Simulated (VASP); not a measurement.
# MgSe: G0W0 on PBE, by tags set and frequency points

MgSe, Fm-3m (no. 225), 2 atoms in the cell. PBE, GW; PAW potentials Se_GW, Mg_GW (PBE set).

| Tags set | Frequency points | Quasiparticle gap on the mesh (eV) | Gap of the starting point on the mesh (eV) | Quasiparticle gap at the zone centre (eV) | Starting gap at the zone centre (eV) | Correction of the gap between the band edges on the mesh (eV) | Time (s) |
|---|---|---|---|---|---|---|---|
| NOMEGA = 48, OMEGAMAX left out | 48 | 3.04 | 1.77 | 3.97 | 2.57 | 1.27 | 20 |
| NOMEGA = 48, OMEGAMAX = 30 | 48 | 3.08 | 1.77 | 4.01 | 2.57 | 1.31 | 18 |
| NOMEGA = 96, OMEGAMAX left out | 96 | 3.03 | 1.77 | 3.96 | 2.57 | 1.26 | 22 |
| NOMEGA = 96, OMEGAMAX = 30 | 96 | 3.03 | 1.77 | 3.96 | 2.57 | 1.26 | 20 |
| NOMEGA = 96, OMEGAMAX = 20 | 96 | 3.02 | 1.77 | 3.96 | 2.57 | 1.26 | 21 |
| NOMEGA = 96, OMEGAMAX = 60 | 96 | 3.07 | 1.77 | 4.00 | 2.57 | 1.31 | 20 |
| NOMEGA = 200, OMEGAMAX left out | 200 | 3.03 | 1.77 | 3.96 | 2.57 | 1.26 | 24 |
| NOMEGA = 200, OMEGAMAX = 30 | 200 | 3.02 | 1.77 | 3.95 | 2.57 | 1.26 | 24 |

Limits: band edges that lie off the 4 × 4 × 4 mesh are missed.

## Input of the first row

INCAR.step1:
```
PREC = Accurate ; ENCUT = 300
ISMEAR = 0 ; SIGMA = 0.05
LASPH = True ; LREAL = False
GGA = PE ; ALGO = Normal
EDIFF = 1E-8 ; NELM = 150
LWAVE = True ; LCHARG = False
KPAR = 4
```

INCAR.step2, as INCAR.step1 but for:
```
- ALGO = Normal
- NELM = 150
+ ALGO = Exact
+ NELM = 1
+ ISTART = 1
+ NBANDS = 188
+ LOPTICS = True
```

INCAR.step3:
```
PREC = Accurate ; ENCUT = 300
ISMEAR = 0 ; SIGMA = 0.05
LASPH = True ; LREAL = False
GGA = PE ; ALGO = EVGW0
NBANDS = 188 ; NBANDSGW = 8
ENCUTGW = 160 ; NOMEGA = 48
PRECFOCK = Fast ; ISTART = 1
LWAVE = False ; LCHARG = False
NELMGW = 1 ; KPAR = 4
```

KPOINTS:
```
k-points
0
Gamma
  4 4 4
```

POSCAR:
```
MgSe
1.0
    0.0000000000      2.7255000000      2.7255000000
    2.7255000000      0.0000000000      2.7255000000
    2.7255000000      2.7255000000      0.0000000000
Se Mg
1 1
Direct
    0.5000000000      0.5000000000      0.5000000000
    0.0000000000      0.0000000000      0.0000000000
```

Commands (each step's output is kept before the next begins):
```
cat potpaw_PBE.64/Se_GW/POTCAR potpaw_PBE.64/Mg_GW/POTCAR > POTCAR
cp INCAR.step1 INCAR
mpirun -np 4 vasp_std > vasp.out
cp INCAR.step2 INCAR
mpirun -np 4 vasp_std > vasp.out
cp INCAR.step3 INCAR
mpirun -np 4 vasp_std > vasp.out
```

Changes of the last row against the first:
```
(step 3)
- NOMEGA = 48
+ NOMEGA = 200
+ OMEGAMAX = 30
```

VASP 6.6.1 took 20 s on 4 cores (Intel Xeon Platinum 8375C @ 2.90GHz (Ice Lake)), a shared host.
